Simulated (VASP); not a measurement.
# MnSe: how cutoff and mesh change the moments, part 2 of 2

How far do the magnetic moments of MnSe depend on cutoff and mesh? The starting structure is a measured crystal structure from the Crystallography Open Database. The reference starts from antiferromagnetic moments, in one pattern that fits into this cell.

VASP 6.6.1.

Results so far: reference 4.18 μB on Mn; a 6×6×6 mesh 4.18 μB on Mn.

The database entry behind the starting cell differs from later determinations by our own check (about 0.4 % short), so it need not match the best structure at ambient conditions.

## (4) Run with a 16×16×16 mesh

Level of this step: PBEsol, spin-polarised from an antiferromagnetic start; plane waves and PAW (Se, Mn_pv) (VASP).

Against step 2 the input has a 16×16×16 mesh.

Contents of INCAR:

```
SYSTEM = MnSe
PREC = Accurate
ENCUT = 400
EDIFF = 1E-07
NELM = 200
ISMEAR = 0
SIGMA = 0.05
LREAL = .FALSE.
ALGO = Normal
GGA = PS
NBANDS = 27
ISPIN = 2
MAGMOM = 0 0 4.8 -4.8
LMAXMIX = 4
LORBIT = 11
LWAVE = .FALSE.
LCHARG = .FALSE.
KPAR = 8
LASPH = .TRUE.
```

Contents of POSCAR:

```
MnSe
1.0
    0.0000000000      2.7200000000      2.7200000000
    2.7200000000      0.0000000000      2.7200000000
    5.4400000000      5.4400000000      0.0000000000
Se Mn
2 2
Direct
    0.5000000000      0.5000000000      0.2500000000
    0.5000000000      0.5000000000      0.7500000000
    0.0000000000      0.0000000000      0.0000000000
    0.0000000000      0.0000000000      0.5000000000
```

Contents of KPOINTS:

```
Automatic mesh
0
Gamma
16 16 16
0 0 0
```

PAW data sets: Se and Mn_pv (PBE family, release 64).

On the command line:

```console
$ mpirun -np 8 vasp_std
```

Log:

```text
[... set-up lines as in an earlier step ...]
 entering main loop
       N       E                     dE             d eps       ncg     rms          rms(c)
DAV:   1     0.311393261505E+03    0.31139E+03   -0.18438E+04 51252   0.122E+03
DAV:   2    -0.690375176329E+01   -0.31830E+03   -0.30777E+03 45908   0.360E+02
DAV:   3    -0.295684267111E+02   -0.22665E+02   -0.22228E+02 53403   0.992E+01
DAV:   4    -0.301332101082E+02   -0.56478E+00   -0.56317E+00 51089   0.153E+01
[...]
DAV:  14    -0.281756457921E+02    0.73216E-06   -0.48277E-06 48744   0.119E-02    0.873E-03
DAV:  15    -0.281756456661E+02    0.12596E-06   -0.10481E-06 48471   0.686E-03    0.160E-03
DAV:  16    -0.281756455739E+02    0.92246E-07   -0.57717E-08 25689   0.245E-03
   1 F= -.28175646E+02 E0= -.28175646E+02  d E =-.389525E-16  mag=     0.0000
```

Run time: 5.6 min. Hardware: 8 MPI ranks of AMD EPYC 7R43, shared host; peak memory 7.2 GiB.

Parts of OUTCAR (step 4):

```text
  Total       -2.7935669     -2.7935669     -2.7935669     -0.0437417      0.0437417      0.0437417
  in kB      -55.6036057    -55.6036057    -55.6036057     -0.8706418      0.8706418      0.8706418
  external PRESSURE =     -55.6036057 kB  Pullay stress =       0.0000000 kB

 POSITION                                       TOTAL-FORCE (eV/Angst)
 -----------------------------------------------------------------------------------
      2.72000      2.72000      2.72000         0.000000      0.000000      0.000000
      5.44000      5.44000      2.72000        -0.000000     -0.000000      0.000000
      0.00000      0.00000      0.00000         0.000000      0.000000     -0.000000
      2.72000      2.72000      0.00000         0.000000     -0.000000     -0.000000
 -----------------------------------------------------------------------------------
    total drift:                               -0.000000      0.000000      0.000000

  FREE ENERGIE OF THE ION-ELECTRON SYSTEM (eV)
  ---------------------------------------------------
  free  energy   TOTEN  =       -28.1756455739 eV

  energy  without entropy=      -28.1756455739  energy(sigma->0) =      -28.17564557

 magnetization (x)
# of ion       s       p       d       tot
------------------------------------------
    1        0.000   0.000   0.000   0.000
    2        0.000   0.000   0.000   0.000
    3        0.020   0.016   4.142   4.178
    4       -0.020  -0.016  -4.142  -4.178
--------------------------------------------------
tot          0.000   0.000  -0.000  -0.000

[... 1 part as in an earlier step ...]

[... 2 further parts left out ...]
[key lines of the parts left out:]
E-fermi :   5.5796
```

A 16×16×16 mesh: the moments inside the Mn spheres have a mean size of 4.18 μB, and the cell carries 0.00 μB, with a gap of 0.57 eV on the mesh.

## (5) Run with a cutoff of 550 eV

Against step 2 the input has ENCUT = 550.

INCAR: that of step 4 with these lines changed.

```diff
@@ -2,3 +2,3 @@
 PREC = Accurate
-ENCUT = 400
+ENCUT = 550
 EDIFF = 1E-07
```

POSCAR is that of step 4.

Contents of KPOINTS:

```
Automatic mesh
0
Gamma
12 12 12
0 0 0
```

On the command line:

```console
$ mpirun -np 8 vasp_std
```

Log:

```text
[... set-up lines as in an earlier step ...]
 entering main loop
       N       E                     dE             d eps       ncg     rms          rms(c)
DAV:   1     0.369423434932E+03    0.36942E+03   -0.21342E+04 21748   0.152E+03
DAV:   2    -0.200883631499E+01   -0.37143E+03   -0.35990E+03 20596   0.414E+02
DAV:   3    -0.293466856258E+02   -0.27338E+02   -0.26733E+02 24220   0.113E+02
DAV:   4    -0.301337271779E+02   -0.78704E+00   -0.78429E+00 23482   0.182E+01
[...]
DAV:  14    -0.281787572265E+02    0.76232E-06   -0.48025E-06 22134   0.121E-02    0.871E-03
DAV:  15    -0.281787571396E+02    0.86842E-07   -0.10455E-06 22040   0.710E-03    0.157E-03
DAV:  16    -0.281787570482E+02    0.91444E-07   -0.56239E-08 11760   0.243E-03
   1 F= -.28178757E+02 E0= -.28178757E+02  d E =-.477050E-17  mag=     0.0000
```

The job ended after 3.8 min (8 MPI ranks; peak memory 5.8 GiB).

Parts of OUTCAR (step 5):

```text
  Total       -2.5376265     -2.5376265     -2.5376265     -0.0436538      0.0436538      0.0436538
  in kB      -50.5093260    -50.5093260    -50.5093260     -0.8688913      0.8688913      0.8688913
  external PRESSURE =     -50.5093260 kB  Pullay stress =       0.0000000 kB

 POSITION                                       TOTAL-FORCE (eV/Angst)
 -----------------------------------------------------------------------------------
      2.72000      2.72000      2.72000         0.000000      0.000000      0.000000
      5.44000      5.44000      2.72000        -0.000000     -0.000000     -0.000000
      0.00000      0.00000      0.00000         0.000000      0.000000      0.000000
      2.72000      2.72000      0.00000         0.000000      0.000000      0.000000
 -----------------------------------------------------------------------------------
    total drift:                               -0.000000      0.000000      0.000000

  FREE ENERGIE OF THE ION-ELECTRON SYSTEM (eV)
  ---------------------------------------------------
  free  energy   TOTEN  =       -28.1787570482 eV

  energy  without entropy=      -28.1787570482  energy(sigma->0) =      -28.17875705

[... 2 parts as in an earlier step ...]

[... 2 further parts left out ...]
[key lines of the parts left out:]
E-fermi :   5.5650
```

A cutoff of 550 eV: the moments inside the Mn spheres have a mean size of 4.18 μB, and the cell carries 0.00 μB, with a gap of 0.57 eV on the mesh.

## (6) Comparison

```csv
run,mean size of the moment on Mn (μB),cell (μB),gap on the mesh (eV),core minutes
reference,4.18,0.0,0.57,27.9
a 6×6×6 mesh,4.18,0.0,0.57,5.07
a 16×16×16 mesh,4.18,0.0,0.57,44.7
a cutoff of 550 eV,4.18,0.0,0.57,30.5
```

Core minutes are wall time times ranks of the run shown, on a shared host.

## (7) Summary of results

```json
{
  "mean size of the moment on Mn, reference": "4.18 μB",
  "mean size of the moment on Mn, a 6×6×6 mesh": "4.18 μB",
  "mean size of the moment on Mn, a 16×16×16 mesh": "4.18 μB",
  "mean size of the moment on Mn, a cutoff of 550 eV": "4.18 μB"
}
```

What this shows: The Mn moment is 4.18 μB in the reference and no setting moves it by more than 0.005 μB. On finer settings it changes by +0.000 μB with a 16×16×16 mesh and +0.000 μB with a cutoff of 550 eV. The functional and the magnetic order aren't tested here. Further runs on this material are not shown.

[Lines on the potential files, build, host, timing and source positions are cut from VASP's logs without a mark.]

[Logs are printed without paths, hosts, clocks, repeated set-up lines and the standing remarks that a program may print on its own settings, such as how far it seeks lower states.]

[Hosts, paths, dates, database ids (printed as entryN), source tags and the programs' standing remarks are cut or masked in the printed files.]
